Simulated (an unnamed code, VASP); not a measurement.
**Cross-check of CoTe between VASP and the unnamed code**

One calculation is typed for both programs; each brings its own data sets. How far apart do they land? The cell is taken from a series of runs on this material, whose earlier steps may have relaxed, scaled, displaced or heated it; both programs get it as it stands.

Calculated with the unnamed code; plane waves, with VASP 6.6.1 beside it; PBE.

## Step 1: Set-up

Symmetry: P6_3/mmc, No. 194, hexagonal system. The conventional cell has a = 3.886 Å, b = 3.886 Å, c = 5.360 Å, α = 90.00°, β = 90.00°, γ = 120.00°. Nearest to Co lie 6 Te at 2.61 Å and 2 Co at 2.68 Å. Te has 6 Co at 2.61 Å nearest. Farther neighbours and most contacts between anions are not listed.

Coordinates:

```cif
data_structure
_symmetry_space_group_name_H-M 'P 1'
_symmetry_Int_Tables_number 1
_cell_length_a 3.8860
_cell_length_b 3.8860
_cell_length_c 5.3600
_cell_angle_alpha 90.000
_cell_angle_beta 90.000
_cell_angle_gamma 120.000
_cell_volume 70.10
loop_
_atom_site_label
_atom_site_type_symbol
_atom_site_fract_x
_atom_site_fract_y
_atom_site_fract_z
_atom_site_occupancy
Co1 Co 0.00000 0.00000 0.00000 1
Co2 Co 0.00000 0.00000 0.50000 1
Te3 Te 0.33333 0.66667 0.25000 1
Te4 Te 0.66667 0.33333 0.75000 1
```

## Step 2: VASP: relaxation of cell and atoms, PBE

The relaxed volume is the usual yardstick between codes: in a stiff, nearly cubic crystal its relative difference is about their pressure difference at one cell divided by the bulk modulus.

Lines of VASP's logs that name or quote its potential files are left out.

The input, INCAR:

```
SYSTEM = CoTe
PREC = Accurate
ENCUT = 600
EDIFF = 1E-07
NELM = 200
ISMEAR = 0
SIGMA = 0.1
LREAL = .FALSE.
ALGO = Normal
GGA = PE
NBANDS = 23
ISPIN = 2
MAGMOM = -0 -0 0 0
LASPH = .TRUE.
LMAXMIX = 4
LORBIT = 11
LWAVE = .FALSE.
LCHARG = .FALSE.
ISIF = 3
IBRION = 2
NSW = 80
EDIFFG = -0.005
GGA_COMPAT = .FALSE.
NELMIN = 4
KPAR = 2
```

The input, POSCAR:

```
CoTe
1.0
    3.8860000000      0.0000000000      0.0000000000
   -1.9430000000      3.3653750000      0.0000000000
    0.0000000000      0.0000000000      5.3600000000
Co Te
2 2
Direct
    0.0000000000      0.0000000000      0.0000000000
    0.0000000000      0.0000000000      0.5000000000
    0.3333333333      0.6666666667      0.2500000000
    0.6666666667      0.3333333333      0.7500000000
```

The input, KPOINTS:

```
Automatic mesh
0
Gamma
12 12 8
0 0 0
```

Potentials, in the order of the species: Co and Te (PBE family, release 64).

Run with:

```bash
mpirun -np 2 vasp_std
```

Numbers of over 12 decimals in the logs are rounded to 6 here.

Log:

```text
[banner, memory and clock lines left out]
running    2 mpi-ranks, on    1 nodes
 distrk:  each k-point on    1 cores,    2 groups
 distr:  one band on    1 cores,    1 groups

 POSCAR found type information on POSCAR CoTe
 POSCAR found :  2 types and       4 ions
 LDA part: xc-table for (Slater+PW92), standard interpolation
 POSCAR, INCAR and KPOINTS ok, starting setup
 FFT: planning ... GRIDC
 FFT: planning ... GRID_SOFT
 FFT: planning ... GRID
 WAVECAR not read
 entering main loop
       N       E                     dE             d eps       ncg     rms          rms(c)
DAV:   1     0.194855890428E+03    0.19486E+03   -0.13581E+04  8740   0.147E+03
DAV:   2    -0.876566946602E+01   -0.20362E+03   -0.19225E+03  8845   0.298E+02
DAV:   3    -0.210958269562E+02   -0.12330E+02   -0.11804E+02 10946   0.878E+01
DAV:   4    -0.214639397839E+02   -0.36811E+00   -0.36750E+00 10715   0.138E+01
DAV:   5    -0.214768445816E+02   -0.12905E-01   -0.12904E-01 12368   0.262E+00    0.135E+01
DAV:   6    -0.229023010856E+02   -0.14255E+01   -0.13194E+01  9521   0.576E+01    0.135E+01
DAV:   7    -0.206722889730E+02    0.22300E+01   -0.83872E+00 10155   0.482E+01    0.535E+00
DAV:   8    -0.205965366422E+02    0.75752E-01   -0.59459E-01 10674   0.691E+00    0.171E+00
DAV:   9    -0.205884607954E+02    0.80758E-02   -0.21372E-02 12981   0.182E+00    0.126E+00
DAV:  10    -0.205868749755E+02    0.15858E-02   -0.34857E-03  9437   0.357E-01    0.484E-01
DAV:  11    -0.205861719788E+02    0.70300E-03   -0.20758E-03 12784   0.600E-01    0.140E-01
DAV:  12    -0.205861876817E+02   -0.15703E-04   -0.23499E-04  9846   0.102E-01    0.149E-01
DAV:  13    -0.205861757211E+02    0.11961E-04   -0.11439E-05 13742   0.355E-02    0.649E-02
DAV:  14    -0.205861771182E+02   -0.13971E-05   -0.41483E-06 10261   0.118E-02    0.460E-03
DAV:  15    -0.205861774846E+02   -0.36641E-06   -0.67334E-07  9953   0.528E-03    0.102E-02
DAV:  16    -0.205861770507E+02    0.43387E-06   -0.67814E-08  6288   0.270E-03    0.257E-03
DAV:  17    -0.205861767619E+02    0.28879E-06   -0.25669E-08  5147   0.120E-03    0.256E-03
DAV:  18    -0.205861768148E+02   -0.52882E-07   -0.45227E-09  4937   0.965E-04
   1 F= -.20586177E+02 E0= -.20577085E+02  d E =-.205862E+02  mag=    -0.0000
[...]
2 F= -.20590261E+02 E0= -.20581173E+02  d E =-.408404E-02  mag=     0.0000
[...]
3 F= -.20591059E+02 E0= -.20581990E+02  d E =-.488209E-02  mag=    -0.0000
[...]
4 F= -.20591058E+02 E0= -.20581991E+02  d E =-.488154E-02  mag=    -0.0000
[...]
5 F= -.20591057E+02 E0= -.20582017E+02  d E =0.965181E-06  mag=     0.0000
[...]
6 F= -.20591068E+02 E0= -.20582015E+02  d E =-.977980E-05  mag=    -0.0000
 curvature:  -0.26 expect dE=-0.435E-05 dE for cont linesearch -0.426E-05
 ZBRENT: interpolating
 opt :   0.3396  next Energy=   -20.591071 (dE=-0.126E-04)
 bond charge predicted
       N       E                     dE             d eps       ncg     rms          rms(c)
DAV:   1    -0.205910913634E+02   -0.23145E-04   -0.28883E-04  9307   0.222E-01    0.426E-02
DAV:   2    -0.205911355412E+02   -0.44178E-04   -0.38932E-04 10032   0.319E-01    0.629E-02
DAV:   3    -0.205910681450E+02    0.67396E-04   -0.18097E-04 10041   0.227E-01    0.979E-03
DAV:   4    -0.205910669628E+02    0.11822E-05   -0.67244E-06  9041   0.161E-02    0.464E-03
DAV:   5    -0.205910666300E+02    0.33276E-06   -0.33145E-07  8958   0.861E-03    0.224E-03
DAV:   6    -0.205910665632E+02    0.66809E-07   -0.63902E-08  4666   0.206E-03
   7 F= -.20591067E+02 E0= -.20582008E+02  d E =-.820393E-05  mag=    -0.0000
 curvature:  -0.17 expect dE=-0.221E-06 dE for cont linesearch -0.291E-07
 trial: gam=-0.07483 g(F)=  0.354E-46 g(S)=  0.128E-05 ort = 0.242E-05 (trialstep = 0.979E+00)
 search vector abs. value=  0.111E-05
 reached required accuracy - stopping structural energy minimisation
```

OUTCAR, selected parts (step 2):

```text
ion  position               nearest neighbor table
   1  0.000  0.000  0.000-   3 2.61   4 2.61   4 2.61   3 2.61   4 2.61   3 2.61   2 2.68   2 2.68

  LATTYP: Found a hexagonal cell.
 ALAT       =     3.8860000000
 C/A-ratio  =     1.3793103448

 Subroutine GETGRP returns: Found 24 space group operations
 (whereof 12 operations were pure point group operations)

The static configuration has the point symmetry D_3d.
 The point group associated with its full space group is D_6h.

 Found     95 irreducible k-points:

   k-points           NKPTS =     95   k-points in BZ     NKDIM =     95   number of bands    NBANDS=     23

   dimension x,y,z NGX =    32 NGY =   32 NGZ =   48
   dimension x,y,z NGXF=    64 NGYF=   64 NGZF=   96

   ENCUT  =  600.0 eV  44.10 Ry    6.64 a.u.   7.76  7.76 10.71*2*pi/ulx,y,z

   NELECT =      30.0000    total number of electrons

 k-points in reciprocal lattice and weights: Automatic mesh
   0.00000000  0.00000000  0.00000000       0.001
   0.08333333  0.00000000  0.00000000       0.005
   0.16666667  0.00000000  0.00000000       0.005
   0.25000000 -0.00000000  0.00000000       0.005
   0.33333333  0.00000000  0.00000000       0.005
   0.41666667  0.00000000  0.00000000       0.005
   0.50000000 -0.00000000  0.00000000       0.003
   0.08333333  0.08333333  0.00000000       0.005
   0.16666667  0.08333333  0.00000000       0.010
[...]
0.33333333  0.25000000  0.50000000       0.010
   0.33333333  0.33333333  0.50000000       0.002

 average (electrostatic) potential at core
       1 -77.7939       2 -77.7939       3 -85.0217       4 -85.0217

 E-fermi :  10.4450

 spin component 1
 k-point     1 :       0.0000    0.0000    0.0000
  band No.  band energies     occupation
    ...
     10       8.8828      1.00000
     11       9.5535      1.00000
     12       9.5535      1.00000
     13       9.7758      1.00000
     14       9.7758      1.00000
     15      10.9787      0.00000
     16      11.8312      0.00000
     17      12.5580      0.00000
     18      12.5580      0.00000
     19      12.7746      0.00000
    ...

 k-point     2 :       0.0833    0.0000    0.0000
  band No.  band energies     occupation
    ...
     10       8.9076      1.00000
     11       9.3574      1.00000
     12       9.5849      1.00000
     13       9.7635      1.00000
     14       9.7763      1.00000
     15      10.9472      0.00000
     16      11.9185      0.00000
     17      11.9650      0.00000
     18      12.5654      0.00000
     19      13.5878      0.00000
    ...

 k-point     3 :       0.1667    0.0000    0.0000
  band No.  band energies     occupation
    ...
     10       8.9769      1.00000
     11       9.1584      1.00000
     12       9.5640      1.00000
     13       9.7377      1.00000
     14       9.7781      1.00000
     15      10.8356      0.00000
     16      11.4217      0.00000
     17      12.0357      0.00000
     18      12.6432      0.00000
     19      14.1459      0.00000
    ...

 k-point     4 :       0.2500   -0.0000    0.0000
  band No.  band energies     occupation
    ...
     10       9.0649      1.00000
     11       9.0758      1.00000
     12       9.4314      1.00000
     13       9.7088      1.00000
     14       9.7822      1.00000
     15      10.5782      0.02981
     16      10.9225      0.00000
     17      11.9774      0.00000
     18      12.8122      0.00000
     19      14.0718      0.00000
    ...

 k-point     5 :       0.3333    0.0000    0.0000
  band No.  band energies     occupation
    ...
     11       9.1795      1.00000
     12       9.2607      1.00000
     13       9.6799      1.00000
     14       9.7890      1.00000
     15      10.1320      1.00000
     16      10.5366      0.09764
     17      11.8129      0.00000
     18      12.9992      0.00000
     19      13.9557      0.00000
     20      15.3531      0.00000
    ...

 k-point     6 :       0.4167    0.0000    0.0000
  band No.  band energies     occupation
    ...
     12       9.2582      1.00000
     13       9.6035      1.00000
     14       9.7271      1.00000
     15       9.7969      1.00000
     16      10.3259      0.95399
     17      11.7052      0.00000
     18      13.1337      0.00000
     19      13.9410      0.00000
     20      14.8952      0.00000
     21      15.2982      0.00000
    ...

  Total       -0.0064156     -0.0064156      0.0048391      0.0000000      0.0000000      0.0000000
  in kB       -0.1466578     -0.1466578      0.1106195      0.0000000      0.0000000      0.0000000
  external PRESSURE =      -0.0608987 kB  Pullay stress =       0.0000000 kB

  energy-cutoff  :      600.00
  volume of cell :       70.09
      direct lattice vectors                 reciprocal lattice vectors
     3.908395058 -0.000000000  0.000000000     0.255859499  0.147720538 -0.000000000
    -1.954197529  3.384769694 -0.000000000     0.000000000  0.295441076 -0.000000000
     0.000000000  0.000000000  5.298054077    -0.000000000  0.000000000  0.188748545

 POSITION                                       TOTAL-FORCE (eV/Angst)
 -----------------------------------------------------------------------------------
      0.00000      0.00000      0.00000         0.000000      0.000000     -0.000000
      0.00000      0.00000      2.64903         0.000000     -0.000000     -0.000000
     -0.00000      2.25651      1.32451         0.000000     -0.000000     -0.000000
      1.95420      1.12826      3.97354        -0.000000      0.000000      0.000000
 -----------------------------------------------------------------------------------
    total drift:                                0.000000     -0.000000      0.000000

  FREE ENERGIE OF THE ION-ELECTRON SYSTEM (eV)
  ---------------------------------------------------
  free  energy   TOTEN  =       -20.5910665632 eV

  energy  without entropy=      -20.5729486548  energy(sigma->0) =      -20.58200761

 reached required accuracy - stopping structural energy minimisation

 total charge
# of ion       s       p       d       tot
------------------------------------------
    1        0.381   0.416   7.507   8.304
    2        0.381   0.416   7.507   8.304
    3        1.354   1.912   0.113   3.379
    4        1.354   1.912   0.113   3.379
--------------------------------------------------
tot          3.469   4.656  15.239  23.365

 magnetization (x)
# of ion       s       p       d       tot
------------------------------------------
    1       -0.000  -0.000  -0.000  -0.000
    2       -0.000  -0.000  -0.000  -0.000
    3        0.000   0.000  -0.000   0.000
    4        0.000   0.000  -0.000   0.000
--------------------------------------------------
tot          0.000   0.000  -0.000   0.000

[... 1 further part left out ...]
```

CONTCAR:

```
CoTe
   1.00000000000000
     3.9083950582543472   -0.0000000000000000    0.0000000000000000
    -1.9541975291271736    3.3847696942225483   -0.0000000000000000
     0.0000000000000000    0.0000000000000000    5.2980540766220328
  Co              Te
     2     2
Direct
     0.0000000000000000    0.0000000000000000    0.0000000000000000
     0.0000000000000000    0.0000000000000000    0.5000000000000000
     0.3333333332999970    0.6666666667000030    0.2500000000000000
     0.6666666667000030    0.3333333332999970    0.7500000000000000
```

This run allows spin, but its moments start at zero, where symmetry between the spins tends to hold them, although Co can carry a moment. The run keeps the 24 symmetry operations of its start, so it cannot find a distortion of lower symmetry.

(Part 1 of 2 ends here.)

[Lines on the potential files, build, host, timing and source positions are cut from VASP's logs without a mark.]

[Logs are printed without paths, hosts, clocks, repeated set-up lines and the standing remarks that a program may print on its own settings, such as how far it seeks lower states.]

[Hosts, paths, dates, database ids (printed as entryN), source tags and the programs' standing remarks are cut or masked in the printed files.]

[VASP runs that did not converge can be left out without a line of their own.]
